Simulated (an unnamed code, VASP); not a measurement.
## CoO in two plane-wave programs

Wanted: the spread between two codes on one cell, functional and k mesh. The cell is taken from a series of VASP runs on this material, whose earlier steps may have relaxed, scaled or displaced it; both programs get it as it stands.

Program: the unnamed code. Level of theory: plane waves, with VASP 6.6.1 beside it; zone-centre phonons at PBE, DFT+U. Results are calculated unless marked as measured.

### 1. Starting point

The structure is cubic, space group Fm-3m (No. 225). The conventional cell has a = 4.247 Å, b = 4.247 Å, c = 4.247 Å, α = 90.00°, β = 90.00°, γ = 90.00°. Co has 6 O at 2.12 Å nearest. Nearest to O lie 6 Co at 2.12 Å. Farther neighbours and most contacts between anions are not listed.

Coordinates:

```xyz
2
Lattice="0.0000 2.1234 2.1234 2.1234 0.0000 2.1234 2.1234 2.1234 0.0000" Properties=species:S:1:pos:R:3 pbc="T T T"
Co    0.0000    0.0000    0.0000
O     2.1234    2.1234    2.1234
```

### 2. VASP: zone-centre phonons, PBE, DFT+U

Second derivatives magnify differences that forces hide, and they need a tight electronic threshold.

Lines of VASP's logs that name or quote its potential files are left out.

INCAR reads:

```
SYSTEM = CoO
PREC = Accurate
ENCUT = 520
EDIFF = 1E-08
NELM = 100
ISMEAR = 1
SIGMA = 0.15
LREAL = .FALSE.
ALGO = Normal
GGA = PE
NBANDS = 14
ISPIN = 2
MAGMOM = 2 0
LDAU = .TRUE.
LDAUTYPE = 2
LDAUL = 2 -1
LDAUU = 3.32 0
LDAUJ = 0 0
LDAUPRINT = 1
LASPH = .TRUE.
LMAXMIX = 4
LORBIT = 11
LWAVE = .FALSE.
LCHARG = .FALSE.
KPAR = 4
IBRION = 6
NFREE = 2
POTIM = 0.015
NSW = 1
ISIF = 2
```

POSCAR reads:

```
CoO
1.0
    0.0000000000      2.1233654731      2.1233654731
    2.1233654731      0.0000000000      2.1233654731
    2.1233654731      2.1233654731      0.0000000000
Co O
1 1
Direct
    0.0000000000      0.0000000000      0.0000000000
    0.5000000000      0.5000000000      0.5000000000
```

KPOINTS reads:

```
Automatic mesh
0
Gamma
18 18 18
0 0 0
```

The projector-augmented-wave data sets are Co and O (PBE family, release 64).

Command:

```
$ mpirun -np 4 vasp_std
```

Numbers of over 12 decimals in the logs are rounded to 6 here.

The program printed:

```text
[banner, memory and clock lines left out]
running    4 mpi-ranks, on    1 nodes
 distrk:  each k-point on    1 cores,    4 groups
 distr:  one band on    1 cores,    1 groups

 POSCAR found type information on POSCAR CoO
 POSCAR found :  2 types and       2 ions
 LDA part: xc-table for (Slater+PW92), standard interpolation
 POSCAR, INCAR and KPOINTS ok, starting setup
 FFT: planning ... GRIDC
 FFT: planning ... GRID_SOFT
 FFT: planning ... GRID
 WAVECAR not read
 entering main loop
       N       E                     dE             d eps       ncg     rms          rms(c)
DAV:   1     0.826354757262E+02    0.82635E+02   -0.70780E+03 11164   0.125E+03
DAV:   2    -0.765314531196E+01   -0.90289E+02   -0.78613E+02 12222   0.256E+02
DAV:   3    -0.127429461696E+02   -0.50898E+01   -0.50182E+01 12006   0.697E+01
DAV:   4    -0.128002931152E+02   -0.57347E-01   -0.57325E-01 12736   0.715E+00
DAV:   5    -0.128018320002E+02   -0.15389E-02   -0.15388E-02 12576   0.117E+00    0.171E+01
DAV:   6    -0.114819895394E+02    0.13198E+01   -0.17532E+01 13764   0.780E+01    0.180E+01
DAV:   7    -0.112511926995E+02    0.23080E+00   -0.32936E+00 11768   0.446E+01    0.818E+00
DAV:   8    -0.112840384130E+02   -0.32846E-01   -0.25875E-01 13192   0.881E+00    0.478E+00
DAV:   9    -0.112967667039E+02   -0.12728E-01   -0.11994E-01 15826   0.678E+00    0.109E+00
DAV:  10    -0.112906313415E+02    0.61354E-02   -0.34052E-02 14022   0.465E+00    0.206E-01
DAV:  11    -0.112908552294E+02   -0.22389E-03   -0.40156E-03 13480   0.905E-01    0.911E-02
DAV:  12    -0.112908936990E+02   -0.38470E-04   -0.21654E-04 14704   0.248E-01    0.426E-02
DAV:  13    -0.112909274966E+02   -0.33798E-04   -0.52866E-05 15576   0.129E-01    0.202E-02
DAV:  14    -0.112909330010E+02   -0.55043E-05   -0.14995E-05 14232   0.789E-02    0.106E-02
DAV:  15    -0.112909332849E+02   -0.28397E-06   -0.14834E-06 11970   0.178E-02    0.562E-03
DAV:  16    -0.112909330896E+02    0.19538E-06   -0.65619E-07 15218   0.169E-02    0.169E-03
DAV:  17    -0.112909331480E+02   -0.58416E-07   -0.24481E-07 13392   0.564E-03    0.112E-03
DAV:  18    -0.112909331403E+02    0.76741E-08   -0.22323E-08  8062   0.285E-03
   1 F= -.11290933E+02 E0= -.11288867E+02  d E =-.619885E-02  mag=     3.0030
[...]
2 F= -.11290393E+02 E0= -.11288326E+02  d E =-.620027E-02  mag=     3.0030
[...]
3 F= -.11290393E+02 E0= -.11288326E+02  d E =-.620029E-02  mag=     3.0030
[...]
4 F= -.11290392E+02 E0= -.11288325E+02  d E =-.620029E-02  mag=     3.0030
 Finite differences progress:
  Degree of freedom:   2/  2
  Displacement:        1/  2
  Total:               3/  4
 bond charge predicted
       N       E                     dE             d eps       ncg     rms          rms(c)
DAV:   1    -0.112863641218E+02    0.40278E-02   -0.34534E+00 26880   0.146E+01    0.275E-01
DAV:   2    -0.112906455674E+02   -0.42814E-02   -0.47208E-02 27636   0.213E+00    0.150E-01
DAV:   3    -0.112904183411E+02    0.22723E-03   -0.94751E-04 31400   0.334E-01    0.137E-01
DAV:   4    -0.112918603337E+02   -0.14420E-02   -0.72925E-03 31966   0.410E-01    0.378E-01
DAV:   5    -0.112905233950E+02    0.13369E-02   -0.38823E-03 33306   0.286E-01    0.142E-01
DAV:   6    -0.112903729931E+02    0.15040E-03   -0.12984E-03 40440   0.147E-01    0.196E-02
DAV:   7    -0.112903920099E+02   -0.19017E-04   -0.10722E-05 27226   0.488E-02    0.106E-02
DAV:   8    -0.112903921309E+02   -0.12107E-06   -0.19639E-06 32476   0.182E-02    0.402E-03
DAV:   9    -0.112903918741E+02    0.25686E-06   -0.92414E-07 29048   0.741E-03    0.940E-04
DAV:  10    -0.112903918714E+02    0.26184E-08   -0.12685E-08 19156   0.158E-03
   5 F= -.11290392E+02 E0= -.11288325E+02  d E =-.620030E-02  mag=     3.0030
 Finite differences progress:
  Degree of freedom:   2/  2
  Displacement:        2/  2
  Total:               4/  4
```

From OUTCAR (step 2):

```text
ion  position               nearest neighbor table
   1  0.000  0.000  0.000-   2 2.12   2 2.12   2 2.12   2 2.12   2 2.12   2 2.12
   2  0.500  0.500  0.500-   1 2.12   1 2.12   1 2.12   1 2.12   1 2.12   1 2.12

  LATTYP: Found a face centered cubic cell.
 ALAT       =     4.2467309462

 Subroutine GETGRP returns: Found 48 space group operations
 (whereof 48 operations were pure point group operations)

The static configuration has the point symmetry O_h .

 Found    195 irreducible k-points:

   k-points           NKPTS =    195   k-points in BZ     NKDIM =    195   number of bands    NBANDS=     14

   dimension x,y,z NGX =    24 NGY =   24 NGZ =   24
   dimension x,y,z NGXF=    48 NGYF=   48 NGZF=   48

   ENCUT  =  520.0 eV  38.22 Ry    6.18 a.u.   5.58  5.58  5.58*2*pi/ulx,y,z

   NELECT =      15.0000    total number of electrons

 k-points in reciprocal lattice and weights: Automatic mesh
   0.00000000  0.00000000  0.00000000       0.000
   0.05555556  0.00000000  0.00000000       0.001
   0.11111111  0.00000000  0.00000000       0.001
   0.16666667  0.00000000  0.00000000       0.001
   0.22222222  0.00000000  0.00000000       0.001
   0.27777778  0.00000000  0.00000000       0.001
   0.33333333  0.00000000  0.00000000       0.001
   0.38888889  0.00000000  0.00000000       0.001
   0.44444444  0.00000000  0.00000000       0.001
[...]
13      25.3070      0.00000
     14      25.3119      0.00000

 k-point     2 :       0.0556    0.0000    0.0000
  band No.  band energies     occupation
    ...
      5       3.3268      1.00000
      6       3.3284      1.00000
      7       4.9258      1.00000
      8       5.1978      1.00000
      9       5.2005      1.00000
     10       9.3865     -0.00000
     11      23.7626      0.00000
     12      25.2652      0.00000
     13      25.2657      0.00000
     14      26.3411      0.00000

 k-point     3 :       0.1111    0.0000    0.0000
  band No.  band energies     occupation
    ...
      5       3.3665      1.00000
      6       3.3674      1.00000
      7       4.6515      1.00000
      8       5.4996      1.00000
      9       5.5017      1.00000
     10       9.9830     -0.00000
     11      22.3909      0.00000
     12      25.0681      0.00000
     13      25.0682      0.00000
     14      27.0709      0.00000

 k-point     4 :       0.1667    0.0000    0.0000
  band No.  band energies     occupation
    ...
      5       3.4468      1.00000
      6       3.4473      1.00000
      7       4.4906      1.00000
      8       5.8770      1.00000
      9       5.8787      1.00000
     10      10.7338      0.00000
     11      21.0920      0.00000
     12      24.5880      0.00000
     13      24.5886      0.00000
     14      27.3621      0.00000

 k-point     5 :       0.2222    0.0000    0.0000
  band No.  band energies     occupation
    ...
      5       3.5536      1.00000
      6       3.5539      1.00000
      7       4.4742      1.00000
      8       6.2648      1.00000
      9       6.2661      1.00000
     10      11.4992      0.00000
     11      19.9252      0.00000
     12      23.8848      0.00000
     13      23.8857      0.00000
     14      27.4666      0.00000

 k-point     6 :       0.2778    0.0000    0.0000
  band No.  band energies     occupation
    ...
      5       3.6718      1.00000
      6       3.6720      1.00000
      7       4.5436      1.00000
      8       6.6249      1.00000
      9       6.6259      1.00000
     10      12.1817      0.00000
     11      18.9485      0.00000
     12      23.1390      0.00000
     13      23.1401      0.00000
     14      27.5422      0.00000

 spin component 2
 k-point     1 :       0.0000    0.0000    0.0000
  band No.  band energies     occupation
    ...
      3       5.5633      1.00000
      4       5.5656      1.00000
      5       6.3585      1.00000
      6       6.3642      1.00000
      7       6.3644      1.00000
      8       9.2561     -0.00000
      9       9.2594     -0.00000
     10       9.6645     -0.00000
     11      24.8289      0.00000
     12      26.4304      0.00000
    ...

  Total        0.0076399      0.0014217      0.0014217      0.0000000      0.0000000      0.0000000
  in kB        0.6392839      0.1189660      0.1189660      0.0000000      0.0000000      0.0000000
  external PRESSURE =       0.2924053 kB  Pullay stress =       0.0000000 kB

  energy-cutoff  :      520.00
  volume of cell :       19.15
      direct lattice vectors                 reciprocal lattice vectors
     0.000000000  2.123365473  2.123365473    -0.235475243  0.235475243  0.235475243
     2.123365473  0.000000000  2.123365473     0.235475243 -0.235475243  0.235475243
     2.123365473  2.123365473  0.000000000     0.235475243  0.235475243 -0.235475243

 POSITION                                       TOTAL-FORCE (eV/Angst)
 -----------------------------------------------------------------------------------
      0.00000      0.00000      0.00000        -0.065240      0.000000      0.000000
      2.10837      2.12337      2.12337         0.065240      0.000000      0.000000
 -----------------------------------------------------------------------------------
    total drift:                                0.000128      0.000000      0.000000

  FREE ENERGIE OF THE ION-ELECTRON SYSTEM (eV)
  ---------------------------------------------------
  free  energy   TOTEN  =       -11.2903918714 eV

  energy  without entropy=      -11.2841915744  energy(sigma->0) =      -11.28832511

 Eigenvectors and eigenvalues of the dynamical matrix
 ----------------------------------------------------

   1 f  =    9.194031 THz    57.767800 2PiTHz  306.679863 cm-1    38.023440 meV
             X         Y         Z           dx          dy          dz
      0.000000  0.000000  0.000000    -0.430072   -0.169182   -0.000000
      2.123365  2.123365  2.123365     0.825244    0.324634    0.000000

   2 f  =    9.194031 THz    57.767800 2PiTHz  306.679863 cm-1    38.023440 meV
             X         Y         Z           dx          dy          dz
      0.000000  0.000000  0.000000     0.000000    0.000000   -0.462152
      2.123365  2.123365  2.123365     0.000000    0.000000    0.886801

   3 f  =    9.194031 THz    57.767800 2PiTHz  306.679863 cm-1    38.023440 meV
             X         Y         Z           dx          dy          dz
      0.000000  0.000000  0.000000    -0.169182    0.430072    0.000000
      2.123365  2.123365  2.123365     0.324634   -0.825244    0.000000

   4 f/i=    0.000674 THz     0.004234 2PiTHz    0.022476 cm-1     0.002787 meV
             X         Y         Z           dx          dy          dz
      0.000000  0.000000  0.000000    -0.053553   -0.881004    0.085903
      2.123365  2.123365  2.123365    -0.027909   -0.459131    0.044768

   5 f/i=    0.000674 THz     0.004234 2PiTHz    0.022476 cm-1     0.002787 meV
             X         Y         Z           dx          dy          dz
      0.000000  0.000000  0.000000     0.885147   -0.054067   -0.002691
      2.123365  2.123365  2.123365     0.461290   -0.028177   -0.001402

   6 f/i=    0.000674 THz     0.004234 2PiTHz    0.022476 cm-1     0.002787 meV
             X         Y         Z           dx          dy          dz
      0.000000  0.000000  0.000000    -0.007911   -0.085581   -0.882626
      2.123365  2.123365  2.123365    -0.004123   -0.044600   -0.459976

 ELASTIC MODULI CONTR FROM IONIC RELAXATION (kBar)
 Direction    XX          YY          ZZ          XY          YZ          ZX
 --------------------------------------------------------------------------------
 XX           0.0000      0.0000      0.0000      0.0000      0.0000      0.0000
 YY           0.0000      0.0000      0.0000      0.0000      0.0000      0.0000
 ZZ           0.0000      0.0000      0.0000      0.0000      0.0000      0.0000
 XY           0.0000      0.0000      0.0000      0.0000      0.0000      0.0000
 YZ           0.0000      0.0000      0.0000      0.0000      0.0000      0.0000
 ZX           0.0000      0.0000      0.0000      0.0000      0.0000      0.0000
 --------------------------------------------------------------------------------

 total charge
# of ion       s       p       d       tot
------------------------------------------
    1        0.300   0.369   7.146   7.814
    2        1.552   3.452   0.000   5.005
--------------------------------------------------
tot          1.852   3.821   7.146  12.819

 magnetization (x)
# of ion       s       p       d       tot
------------------------------------------
    1        0.021   0.018   2.692   2.730
    2        0.024   0.236   0.000   0.260
--------------------------------------------------
tot          0.045   0.254   2.692   2.990

[... 5 further parts left out ...]
```

CONTCAR:

```
CoO
   1.00000000000000
     0.0000000000000000    2.1233654730999998    2.1233654730999998
     2.1233654730999998    0.0000000000000000    2.1233654730999998
     2.1233654730999998    2.1233654730999998    0.0000000000000000
  Co              O
     1     1
Direct
     0.0000000000000000    0.0000000000000000    0.0000000000000000
     0.5035321286396592    0.4964678713603408    0.4964678713603408
```

[end of part 1 of 2]

[Lines on the potential files, build, host, timing and source positions are cut from VASP's logs without a mark.]

[Logs are printed without paths, hosts, clocks, repeated set-up lines and the standing remarks that a program may print on its own settings, such as how far it seeks lower states.]

[Hosts, paths, dates, database ids (printed as entryN), source tags and the programs' standing remarks are cut or masked in the printed files.]
